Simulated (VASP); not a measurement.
# Band-edge properties of SnSe2, part 2 of 3

Wanted: where the band edges of SnSe2 lie, how heavy the carriers are and how strain moves the gap. The start is a cell from a database of measured crystal structures.

VASP 6.6.1, plane waves and PAW; the level of theory is named at each step.

So far, least gap on mesh and path (eV): step 3 (bands on a dense mesh, PBE) 0.492; step 4 (bands with spin-orbit coupling, PBE, spin-orbit coupling) 0.501; step 6 (bands on the mesh of the strain series, PBE) 0.523.

### Step 8. Bands of the strained cell, strain hydrostatic -0.5 %

The gap is read at the strained, relaxed geometry.

File INCAR:

```
SYSTEM = SnSe2
PREC = Accurate
ENCUT = 400
EDIFF = 1E-06
NELM = 100
ISMEAR = 0
SIGMA = 0.02
LREAL = .FALSE.
ALGO = Normal
GGA = PE
NBANDS = 26
LORBIT = 11
LWAVE = .FALSE.
LCHARG = .FALSE.
KPAR = 4
ISIF = 2
```

File POSCAR:

```
SnSe2
1.0
    3.7919450806      0.0000000000      0.0000000000
   -1.8959725398      3.2839207696      0.0000000000
    0.0000000000      0.0000000000      6.1053200000
Sn Se
1 2
Direct
    0.0000000000      0.0000000000      0.0000000000
    0.3333333330      0.6666666670      0.2637183865
    0.6666666670      0.3333333330      0.7362816135
```

File KPOINTS:

```
Automatic mesh
0
Gamma
8 8 6
0 0 0
```

File KPOINTS_OPT:

```
Line mode
16
Line-mode
Reciprocal
  0.00000000   0.00000000   0.00000000 GAMMA
  0.50000000   0.00000000   0.00000000 M

  0.50000000   0.00000000   0.00000000 M
  0.33333333   0.33333333   0.00000000 K

  0.33333333   0.33333333   0.00000000 K
  0.00000000   0.00000000   0.00000000 GAMMA

  0.00000000   0.00000000   0.00000000 GAMMA
  0.00000000   0.00000000   0.50000000 A

  0.00000000   0.00000000   0.50000000 A
  0.50000000   0.00000000   0.50000000 L

  0.50000000   0.00000000   0.50000000 L
  0.33333333   0.33333333   0.50000000 H

  0.33333333   0.33333333   0.50000000 H
  0.00000000   0.00000000   0.50000000 A

  0.50000000   0.00000000   0.50000000 L
  0.50000000   0.00000000   0.00000000 M

  0.33333333   0.33333333   0.00000000 K
  0.33333333   0.33333333   0.50000000 H
```

The projector-augmented-wave data sets are Sn_d and Se (PBE family, release 64).

Started as:

```bash
$ mpirun -np 4 vasp_std
```

Elapsed: 32 s, on 4 MPI ranks of AMD EPYC 9R45, shared host; peak memory 0.89 GiB.

Numbers from this step:

```yaml
electronic_steps: 12
bands: 26
fermi_energy: 4.582 eV
pressure: 3.374 GPa
least_gap_on_mesh_and_path: 0.5029 eV
least_direct_gap_on_mesh_and_path: 1.135 eV
valence_top_at_k: 0.08889, 0.08889, 0
```

Electronic bands along the path, in eV, zero at the valence-band top; v1 is the highest filled band, c1 the lowest empty one:

| point | v4 | v3 | v2 | v1 | c1 | c2 | c3 | c4 |
| --- | --- | --- | --- | --- | --- | --- | --- | --- |
| Γ | -0.55 | -0.36 | -0.36 | -0.19 | 0.94 | 3.14 | 4.67 | 4.67 |
| 0.53 of the way | -2.59 | -1.93 | -0.43 | -0.13 | 1.82 | 3.84 | 5.16 | 5.53 |
| M | -3.22 | -2.52 | -1.63 | -0.30 | 1.19 | 3.61 | 5.04 | 5.08 |
| 0.53 of the way | -3.22 | -3.07 | -1.62 | -1.49 | 1.19 | 5.22 | 5.37 | 6.12 |
| K | -3.60 | -3.33 | -1.90 | -1.90 | 0.86 | 6.18 | 6.18 | 7.05 |
| 0.47 of the way | -3.50 | -1.52 | -1.44 | -0.37 | 1.86 | 4.98 | 5.09 | 5.57 |
| Γ | -0.55 | -0.36 | -0.36 | -0.19 | 0.94 | 3.14 | 4.67 | 4.67 |
| 0.53 of the way | -0.66 | -0.66 | -0.21 | -0.21 | 2.02 | 3.12 | 4.47 | 4.47 |
| A | -0.70 | -0.70 | -0.13 | -0.13 | 2.62 | 3.01 | 4.33 | 4.33 |
| 0.47 of the way | -2.00 | -1.54 | -1.51 | -0.47 | 1.60 | 4.51 | 5.45 | 5.63 |
| L | -2.27 | -2.10 | -1.03 | -0.84 | 0.60 | 3.88 | 4.58 | 5.67 |
| 0.47 of the way | -3.41 | -2.80 | -0.71 | -0.57 | 1.41 | 4.07 | 5.01 | 5.38 |
| H | -4.27 | -3.83 | -0.45 | -0.45 | 2.23 | 4.18 | 4.18 | 5.74 |
| 0.47 of the way | -2.83 | -2.20 | -1.04 | -0.92 | 2.03 | 4.46 | 5.51 | 5.67 |
| A | -0.70 | -0.70 | -0.13 | -0.13 | 2.62 | 3.01 | 4.33 | 4.33 |
| jump to L | -2.27 | -2.10 | -1.03 | -0.84 | 0.60 | 3.88 | 4.58 | 5.67 |
| 0.53 of the way | -2.83 | -2.42 | -1.10 | -0.54 | 0.68 | 3.86 | 5.38 | 5.46 |
| M | -3.22 | -2.52 | -1.63 | -0.30 | 1.19 | 3.61 | 5.04 | 5.08 |
| jump to K | -3.60 | -3.33 | -1.90 | -1.90 | 0.86 | 6.18 | 6.18 | 7.05 |
| 0.47 of the way | -3.97 | -3.57 | -1.23 | -1.23 | 1.42 | 5.22 | 5.22 | 6.52 |
| H | -4.27 | -3.83 | -0.45 | -0.45 | 2.23 | 4.18 | 4.18 | 5.74 |

Of the projections kept (Sn, Se), the largest for each band there; the rest of the weight can lie on other orbitals:

| point | v4 | v3 | v2 | v1 | c1 | c2 | c3 | c4 |
| --- | --- | --- | --- | --- | --- | --- | --- | --- |
| Γ | Se 0.80 | Se 0.93 | Se 0.93 | Se 0.85 | Se 0.58 | Sn 0.54 | Sn 0.72 | Sn 0.72 |
| M | Se 0.76 | Se 0.70 | Se 0.84 | Se 0.93 | Se 0.61 | Sn 0.57 | Sn 0.60 | Se 0.65 |
| K | Se 0.67 | Se 0.64 | Se 0.92 | Se 0.92 | Se 0.58 | Se 0.63 | Se 0.63 | Sn 0.50 |
| Γ | Se 0.80 | Se 0.93 | Se 0.93 | Se 0.85 | Se 0.58 | Sn 0.54 | Sn 0.72 | Sn 0.72 |
| A | Se 0.82 | Se 0.82 | Se 0.92 | Se 0.92 | Se 0.62 | Sn 0.63 | Sn 0.75 | Sn 0.75 |
| L | Se 0.67 | Se 0.72 | Se 0.88 | Se 0.93 | Se 0.58 | Se 0.64 | Sn 0.58 | Sn 0.52 |

For the least gap on mesh and path, step 6 gave 0.523 eV; this run, with strain hydrostatic -0.5 %, gives 0.503 eV.

### Step 9. Strained cell, atoms relaxed, strain hydrostatic 0.5 %

INCAR, as its differences from that of step 8:

```diff
@@ -10,3 +10,3 @@
 GGA = PE
-NBANDS = 26
+NBANDS = 19
 LORBIT = 11
@@ -15,2 +15,5 @@
 KPAR = 4
+IBRION = 2
+NSW = 30
 ISIF = 2
+EDIFFG = -0.003
```

File POSCAR:

```
SnSe2
1.0
    3.8300550814      0.0000000000      0.0000000000
   -1.9150275402      3.3169249984      0.0000000000
    0.0000000000      0.0000000000      6.1666800000
Sn Se
1 2
Direct
    0.0000000000      0.0000000000      0.0000000000
    0.3333333330      0.6666666670      0.2616983547
    0.6666666670      0.3333333330      0.7383016453
```

KPOINTS is that of step 8.

Started as:

```bash
$ mpirun -np 4 vasp_std
```

It took 18 s on 4 MPI ranks; peak memory 0.73 GiB; 56 s of CPU time.

Relaxation path:

| step | energy less that of the first step (eV) | largest force (eV/Å) |
| --- | --- | --- |
| 1 | 0.0000 | 0.1214 |
| 2 | -0.0011 | 0.0661 |
| 3 | -0.0016 | 0.0050 |
| 4 | -0.0016 | 0.0002 |

The atoms that moved most (Å):

| atom | dx | dy | dz | length |
| --- | --- | --- | --- | --- |
| Se3 | 0.000 | 0.000 | 0.013 | 0.013 |
| Se2 | 0.000 | 0.000 | -0.013 | 0.013 |

Final coordinates:

```xyz
3
Lattice="3.8301 0.0000 0.0000 -1.9150 3.3169 0.0000 0.0000 0.0000 6.1667" Properties=species:S:1:pos:R:3 pbc="T T T"
Sn    0.0000    0.0000    0.0000
Se    0.0000    2.2113    1.6010
Se    1.9150    1.1056    4.5657
```

The relaxation ends 0.5 meV an atom lower, with a largest force of 2.3e-4 eV/Å.

### Step 10. Bands of the strained cell, strain hydrostatic 0.5 %

INCAR, as its differences from that of step 9:

```diff
@@ -10,3 +10,3 @@
 GGA = PE
-NBANDS = 19
+NBANDS = 26
 LORBIT = 11
@@ -15,5 +15,2 @@
 KPAR = 4
-IBRION = 2
-NSW = 30
 ISIF = 2
-EDIFFG = -0.003
```

File POSCAR:

```
SnSe2
1.0
    3.8300550814      0.0000000000      0.0000000000
   -1.9150275402      3.3169249984      0.0000000000
    0.0000000000      0.0000000000      6.1666800000
Sn Se
1 2
Direct
    0.0000000000      0.0000000000      0.0000000000
    0.3333333330      0.6666666670      0.2596176808
    0.6666666670      0.3333333330      0.7403823192
```

KPOINTS is that of step 9.

KPOINTS_OPT is that of step 8.

Started as:

```bash
$ mpirun -np 4 vasp_std
```

The job ended after 33 s (4 MPI ranks; peak memory 0.91 GiB).

The run ends at a pressure of 2.05 GPa, with forces up to 2.0e-4 eV/Å.

### Step 11. Strained cell, atoms relaxed, strain along x -0.5 %

INCAR, as its differences from that of step 10:

```diff
@@ -10,3 +10,3 @@
 GGA = PE
-NBANDS = 26
+NBANDS = 19
 LORBIT = 11
@@ -15,2 +15,5 @@
 KPAR = 4
+IBRION = 2
+NSW = 30
 ISIF = 2
+EDIFFG = -0.003
```

File POSCAR:

```
SnSe2
1.0
    3.7919450806      0.0000000000      0.0000000000
   -1.8959725398      3.3004228840      0.0000000000
    0.0000000000      0.0000000000      6.1360000000
Sn Se
1 2
Direct
    0.0000000000      0.0000000000      0.0000000000
    0.3333333330      0.6666666670      0.2616983547
    0.6666666670      0.3333333330      0.7383016453
```

KPOINTS is that of step 10.

Started as:

```bash
$ mpirun -np 4 vasp_std
```

Wall time 36 s (4 MPI ranks); peak memory 0.93 GiB; 1.9 min of CPU time.

The run keeps the 4 symmetry operations of its start, so it cannot find a distortion of lower symmetry.

Hardly anything moved in the relaxation; the energy changed by under 0.2 meV an atom.

### Step 12. Bands of the strained cell, strain along x -0.5 %

INCAR, as its differences from that of step 11:

```diff
@@ -10,3 +10,3 @@
 GGA = PE
-NBANDS = 19
+NBANDS = 26
 LORBIT = 11
@@ -15,5 +15,2 @@
 KPAR = 4
-IBRION = 2
-NSW = 30
 ISIF = 2
-EDIFFG = -0.003
```

File POSCAR:

```
SnSe2
1.0
    3.7919450806      0.0000000000      0.0000000000
   -1.8959725398      3.3004228840      0.0000000000
    0.0000000000      0.0000000000      6.1360000000
Sn Se
1 2
Direct
    0.0000000000      0.0000000000      0.0000000000
    0.3332163308      0.6664326626      0.2621261475
    0.6667836692      0.3335673374      0.7378738525
```

KPOINTS is that of step 11.

File KPOINTS_OPT:

```
Line mode
16
Line-mode
Reciprocal
  0.00000000   0.00000000   0.00000000 GAMMA
 -0.66500417   0.33250208   0.00000000 X

 -0.66500417   0.33250208   0.00000000 X
 -0.50000000   0.00000000   0.00000000 S

 -0.50000000   0.00000000   0.00000000 S
 -0.50000000   0.00000000   0.50000000 R

 -0.50000000   0.00000000   0.50000000 R
 -0.66500417   0.33250208   0.50000000 A

 -0.66500417   0.33250208   0.50000000 A
  0.00000000   0.00000000   0.50000000 Z

  0.00000000   0.00000000   0.50000000 Z
  0.00000000   0.00000000   0.00000000 GAMMA

  0.00000000   0.00000000   0.00000000 GAMMA
  0.00000000  -0.50000000   0.00000000 Y

  0.00000000  -0.50000000   0.00000000 Y
 -0.33499583  -0.33250208   0.00000000 X1

 -0.33499583  -0.33250208   0.00000000 X1
 -0.33499583  -0.33250208   0.50000000 A1

 -0.33499583  -0.33250208   0.50000000 A1
  0.00000000  -0.50000000   0.50000000 T

  0.00000000  -0.50000000   0.50000000 T
  0.00000000  -0.50000000   0.00000000 Y

  0.00000000   0.00000000   0.50000000 Z
  0.00000000  -0.50000000   0.50000000 T
```

Started as:

```bash
$ mpirun -np 4 vasp_std
```

It took 54 s on 4 MPI ranks; peak memory 1.3 GiB.

Electronic bands along the path, in eV, zero at the valence-band top; v1 is the highest filled band, c1 the lowest empty one:

| point | v4 | v3 | v2 | v1 | c1 | c2 | c3 | c4 |
| --- | --- | --- | --- | --- | --- | --- | --- | --- |
| Γ | -0.52 | -0.35 | -0.32 | -0.18 | 0.94 | 3.14 | 4.65 | 4.69 |
| 0.53 of the way | -3.45 | -1.48 | -1.40 | -0.34 | 1.87 | 4.97 | 5.06 | 5.56 |
| X | -3.56 | -3.28 | -1.82 | -1.82 | 0.93 | 6.18 | 6.19 | 7.03 |
| 0.47 of the way | -3.18 | -3.00 | -1.54 | -1.45 | 1.22 | 5.20 | 5.36 | 6.15 |
| S | -3.14 | -2.50 | -1.55 | -0.29 | 1.17 | 3.62 | 5.07 | 5.13 |
| 0.53 of the way | -2.66 | -2.38 | -0.96 | -0.57 | 0.61 | 3.93 | 5.25 | 5.57 |
| R | -2.26 | -2.06 | -0.98 | -0.81 | 0.62 | 3.93 | 4.59 | 5.70 |
| 0.47 of the way | -3.36 | -2.75 | -0.68 | -0.54 | 1.42 | 4.13 | 5.04 | 5.38 |
| A | -4.20 | -3.76 | -0.43 | -0.43 | 2.23 | 4.22 | 4.23 | 5.79 |
| 0.47 of the way | -2.79 | -2.12 | -1.01 | -0.89 | 2.01 | 4.45 | 5.52 | 5.68 |
| Z | -0.69 | -0.66 | -0.13 | -0.10 | 2.58 | 3.01 | 4.33 | 4.37 |
| 0.47 of the way | -0.64 | -0.62 | -0.21 | -0.18 | 2.00 | 3.12 | 4.46 | 4.51 |
| Γ | -0.52 | -0.35 | -0.32 | -0.18 | 0.94 | 3.14 | 4.65 | 4.69 |
| 0.47 of the way | -2.25 | -1.70 | -0.27 | -0.06 | 2.01 | 3.82 | 5.18 | 5.32 |
| Y | -3.16 | -2.45 | -1.55 | -0.26 | 1.22 | 3.68 | 5.11 | 5.15 |
| 0.47 of the way | -3.06 | -3.04 | -1.53 | -1.26 | 1.29 | 5.00 | 5.24 | 6.03 |
| X1 | -3.56 | -3.28 | -1.82 | -1.82 | 0.93 | 6.18 | 6.19 | 7.03 |
| 0.47 of the way | -3.91 | -3.51 | -1.19 | -1.18 | 1.46 | 5.24 | 5.26 | 6.52 |
| A1 | -4.20 | -3.76 | -0.43 | -0.43 | 2.23 | 4.22 | 4.23 | 5.79 |
| 0.53 of the way | -3.35 | -2.75 | -0.67 | -0.54 | 1.45 | 4.14 | 5.04 | 5.43 |
| T | -2.21 | -2.07 | -0.98 | -0.77 | 0.63 | 3.94 | 4.62 | 5.70 |
| 0.53 of the way | -2.77 | -2.36 | -1.05 | -0.48 | 0.73 | 3.92 | 5.41 | 5.51 |
| Y | -3.16 | -2.45 | -1.55 | -0.26 | 1.22 | 3.68 | 5.11 | 5.15 |
| jump to Z | -0.69 | -0.66 | -0.13 | -0.10 | 2.58 | 3.01 | 4.33 | 4.37 |
| 0.53 of the way | -1.97 | -1.65 | -1.48 | -0.49 | 1.42 | 4.53 | 5.55 | 5.64 |
| T | -2.21 | -2.07 | -0.98 | -0.77 | 0.63 | 3.94 | 4.62 | 5.70 |

Of the projections kept (Sn, Se), the largest for each band there; the rest of the weight can lie on other orbitals:

| point | v4 | v3 | v2 | v1 | c1 | c2 | c3 | c4 |
| --- | --- | --- | --- | --- | --- | --- | --- | --- |
| Γ | Se 0.80 | Se 0.93 | Se 0.93 | Se 0.86 | Se 0.58 | Sn 0.55 | Sn 0.72 | Sn 0.72 |
| X | Se 0.67 | Se 0.64 | Se 0.92 | Se 0.92 | Se 0.58 | Se 0.63 | Se 0.62 | Sn 0.50 |
| S | Se 0.76 | Se 0.70 | Se 0.85 | Se 0.93 | Se 0.61 | Sn 0.57 | Sn 0.60 | Se 0.65 |
| R | Se 0.67 | Se 0.72 | Se 0.88 | Se 0.93 | Se 0.58 | Se 0.65 | Sn 0.59 | Sn 0.52 |
| A | Se 0.70 | Se 0.67 | Se 0.93 | Se 0.93 | Se 0.64 | Sn 0.51 | Sn 0.51 | Sn 0.67 |
| Z | Se 0.82 | Se 0.82 | Se 0.92 | Se 0.92 | Se 0.62 | Sn 0.64 | Sn 0.75 | Sn 0.75 |

Between step 6 and this run (strain along x -0.5 %) the value for the least gap on mesh and path moves from 0.523 eV to 0.521 eV.

### Step 13. Strained cell, atoms relaxed, strain along x 0.5 %

INCAR, as its differences from that of step 12:

```diff
@@ -10,3 +10,3 @@
 GGA = PE
-NBANDS = 26
+NBANDS = 19
 LORBIT = 11
@@ -15,2 +15,5 @@
 KPAR = 4
+IBRION = 2
+NSW = 30
 ISIF = 2
+EDIFFG = -0.003
```

File POSCAR:

```
SnSe2
1.0
    3.8300550814      0.0000000000      0.0000000000
   -1.9150275402      3.3004228840      0.0000000000
    0.0000000000      0.0000000000      6.1360000000
Sn Se
1 2
Direct
    0.0000000000      0.0000000000      0.0000000000
    0.3333333330      0.6666666670      0.2616983547
    0.6666666670      0.3333333330      0.7383016453
```

KPOINTS is that of step 12.

Started as:

```bash
$ mpirun -np 4 vasp_std
```

Run time: 29 s. Hardware: 4 MPI ranks; peak memory 0.94 GiB; 88 s of CPU time.

Hardly anything moved in the relaxation; the energy changed by under 0.2 meV an atom.

### Step 14. Bands of the strained cell, strain along x 0.5 %

INCAR, as its differences from that of step 13:

```diff
@@ -10,3 +10,3 @@
 GGA = PE
-NBANDS = 19
+NBANDS = 26
 LORBIT = 11
@@ -15,5 +15,2 @@
 KPAR = 4
-IBRION = 2
-NSW = 30
 ISIF = 2
-EDIFFG = -0.003
```

File POSCAR:

```
SnSe2
1.0
    3.8300550814      0.0000000000      0.0000000000
   -1.9150275402      3.3004228840      0.0000000000
    0.0000000000      0.0000000000      6.1360000000
Sn Se
1 2
Direct
    0.0000000000      0.0000000000      0.0000000000
    0.3334092320      0.6668184650      0.2612250680
    0.6665907680      0.3331815350      0.7387749320
```

KPOINTS is that of step 13.

File KPOINTS_OPT:

```
Line mode
16
Line-mode
Reciprocal
  0.00000000   0.00000000   0.00000000 GAMMA
  0.66833750  -0.33416875   0.00000000 X

  0.66833750  -0.33416875   0.00000000 X
  0.50000000   0.00000000   0.00000000 S

  0.50000000   0.00000000   0.00000000 S
  0.50000000   0.00000000   0.50000000 R

  0.50000000   0.00000000   0.50000000 R
  0.66833750  -0.33416875   0.50000000 A

  0.66833750  -0.33416875   0.50000000 A
  0.00000000   0.00000000   0.50000000 Z

  0.00000000   0.00000000   0.50000000 Z
  0.00000000   0.00000000   0.00000000 GAMMA

  0.00000000   0.00000000   0.00000000 GAMMA
  0.00000000   0.50000000   0.00000000 Y

  0.00000000   0.50000000   0.00000000 Y
  0.33166250   0.33416875   0.00000000 X1

  0.33166250   0.33416875   0.00000000 X1
  0.33166250   0.33416875   0.50000000 A1

  0.33166250   0.33416875   0.50000000 A1
  0.00000000   0.50000000   0.50000000 T

  0.00000000   0.50000000   0.50000000 T
  0.00000000   0.50000000   0.00000000 Y

  0.00000000   0.00000000   0.50000000 Z
  0.00000000   0.50000000   0.50000000 T
```

Started as:

```bash
$ mpirun -np 4 vasp_std
```

Wall time 51 s (4 MPI ranks); peak memory 1.3 GiB.

The run ends at a pressure of 2.42 GPa, with forces up to 0.0028 eV/Å.

### Step 15. Strained cell, atoms relaxed

INCAR, as its differences from that of step 14:

```diff
@@ -10,3 +10,3 @@
 GGA = PE
-NBANDS = 26
+NBANDS = 19
 LORBIT = 11
@@ -15,2 +15,5 @@
 KPAR = 4
+IBRION = 2
+NSW = 30
 ISIF = 2
+EDIFFG = -0.003
```

File POSCAR:

```
SnSe2
1.0
    3.8110000810      0.0000000000      0.0000000000
   -1.9055000400      3.2839207696      0.0000000000
    0.0000000000      0.0000000000      6.1360000000
Sn Se
1 2
Direct
    0.0000000000      0.0000000000      0.0000000000
    0.3333333330      0.6666666670      0.2616983547
    0.6666666670      0.3333333330      0.7383016453
```

KPOINTS is that of step 14.

Started as:

```bash
$ mpirun -np 4 vasp_std
```

Wall time 34 s (4 MPI ranks); peak memory 0.94 GiB.

### Step 16. Bands of the strained cell

INCAR, as its differences from that of step 15:

```diff
@@ -10,3 +10,3 @@
 GGA = PE
-NBANDS = 19
+NBANDS = 26
 LORBIT = 11
@@ -15,5 +15,2 @@
 KPAR = 4
-IBRION = 2
-NSW = 30
 ISIF = 2
-EDIFFG = -0.003
```

File POSCAR:

```
SnSe2
1.0
    3.8110000810      0.0000000000      0.0000000000
   -1.9055000400      3.2839207696      0.0000000000
    0.0000000000      0.0000000000      6.1360000000
Sn Se
1 2
Direct
    0.0000000000      0.0000000000      0.0000000000
    0.3334528966      0.6669057942      0.2621267459
    0.6665471034      0.3330942058      0.7378732541
```

KPOINTS is that of step 15.

File KPOINTS_OPT:

```
Line mode
16
Line-mode
Reciprocal
  0.00000000   0.00000000   0.00000000 GAMMA
  0.66834592  -0.33417296   0.00000000 X

  0.66834592  -0.33417296   0.00000000 X
  0.50000000   0.00000000   0.00000000 S

  0.50000000   0.00000000   0.00000000 S
  0.50000000   0.00000000   0.50000000 R

  0.50000000   0.00000000   0.50000000 R
  0.66834592  -0.33417296   0.50000000 A

  0.66834592  -0.33417296   0.50000000 A
  0.00000000   0.00000000   0.50000000 Z

  0.00000000   0.00000000   0.50000000 Z
  0.00000000   0.00000000   0.00000000 GAMMA

  0.00000000   0.00000000   0.00000000 GAMMA
  0.00000000   0.50000000   0.00000000 Y

  0.00000000   0.50000000   0.00000000 Y
  0.33165408   0.33417296   0.00000000 X1

  0.33165408   0.33417296   0.00000000 X1
  0.33165408   0.33417296   0.50000000 A1

  0.33165408   0.33417296   0.50000000 A1
  0.00000000   0.50000000   0.50000000 T

  0.00000000   0.50000000   0.50000000 T
  0.00000000   0.50000000   0.00000000 Y

  0.00000000   0.00000000   0.50000000 Z
  0.00000000   0.50000000   0.50000000 T
```

Started as:

```bash
$ mpirun -np 4 vasp_std
```

It took 53 s on 4 MPI ranks; peak memory 1.3 GiB.

The run ends at a pressure of 2.96 GPa, with forces up to 0.0024 eV/Å.

### Step 17. Strained cell, atoms relaxed

INCAR, as its differences from that of step 16:

```diff
@@ -10,3 +10,3 @@
 GGA = PE
-NBANDS = 26
+NBANDS = 19
 LORBIT = 11
@@ -15,2 +15,5 @@
 KPAR = 4
+IBRION = 2
+NSW = 30
 ISIF = 2
+EDIFFG = -0.003
```

File POSCAR:

```
SnSe2
1.0
    3.8110000810      0.0000000000      0.0000000000
   -1.9055000400      3.3169249984      0.0000000000
    0.0000000000      0.0000000000      6.1360000000
Sn Se
1 2
Direct
    0.0000000000      0.0000000000      0.0000000000
    0.3333333330      0.6666666670      0.2616983547
    0.6666666670      0.3333333330      0.7383016453
```

KPOINTS is that of step 16.

Started as:

```bash
$ mpirun -np 4 vasp_std
```

Elapsed: 28 s, on 4 MPI ranks; peak memory 0.93 GiB; 88 s of CPU time.

(Continued in part 3 of 3.)

[Lines on the potential files, build, host, timing and source positions are cut from VASP's logs without a mark.]

[Logs are printed without paths, hosts, clocks, repeated set-up lines and the standing remarks that a program may print on its own settings, such as how far it seeks lower states.]

[Hosts, paths, dates, database ids (printed as entryN), source tags and the programs' standing remarks are cut or masked in the printed files.]

[In band tables of VASP the shares of atoms and orbitals are scaled to a sum of 1 inside the atoms' spheres.]
